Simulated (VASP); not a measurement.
Li2Se (antifluorite): computed properties

Level of theory: r2SCAN meta-GGA, VASP's PBE PAW potentials (set 64) (plane waves; VASP 6.6.1).

* **space group**: Fm-3m (225)
* **cell**: a = 5.971 Å, b = 5.971 Å, c = 5.971 Å, α = 90.00°, β = 90.00°, γ = 90.00°
* **volume per atom**: 17.74 Å³/atom
* **band gap (over mesh and band path)**: 3.45 eV
* **smallest direct gap (over mesh and band path)**: 4.22 eV
* **Hill bulk modulus**: 37.2 GPa
* **Hill shear modulus**: 284 kbar
* **Poisson's ratio**: 0.196
* **band-edge character without spin-orbit coupling**: indirect, Γ to X
* **band gap with spin-orbit coupling**: 3.33 eV
* **density**: 2.90 g/cm³
* **optical Γ-point spectrum**: 297 (×3), 379 (×3) cm⁻¹
* **C11**: 72.4 GPa
* **C12**: 19.7 GPa
* **C44**: 29.9 GPa

Li2Se has the cubic space group Fm-3m (No. 225), the anti-fluorite structure, Pearson symbol cF12. Lattice parameters: a = b = c = 5.971 Å, α = β = γ = 90.00°. Li on 8c is coordinated by 4 Se at 2.585 Å (tetrahedral). Se on 4a sees 8 Li at 2.585 Å (cubic). (Neighbours: up to the widest gap in distance over summed covalent radii, below 1.35, at either atom; cation-cation and far metal-metal contacts left out.)
(The calculation used a cell of 3 atoms; values per cell refer to that cell.)

Measured: a 6.002 Å (computed value off by -0.5 %), as given by Syrotyuk et al., Condensed Matter Physics (2015), arXiv:1510.06546. The calculation is for a static lattice, while the measured a holds thermal and zero-point effects, which are part of the difference.

The compound is Li2Se in the antifluorite structure. It was relaxed first. Symmetry was kept, so distortions that lower it aren't found.
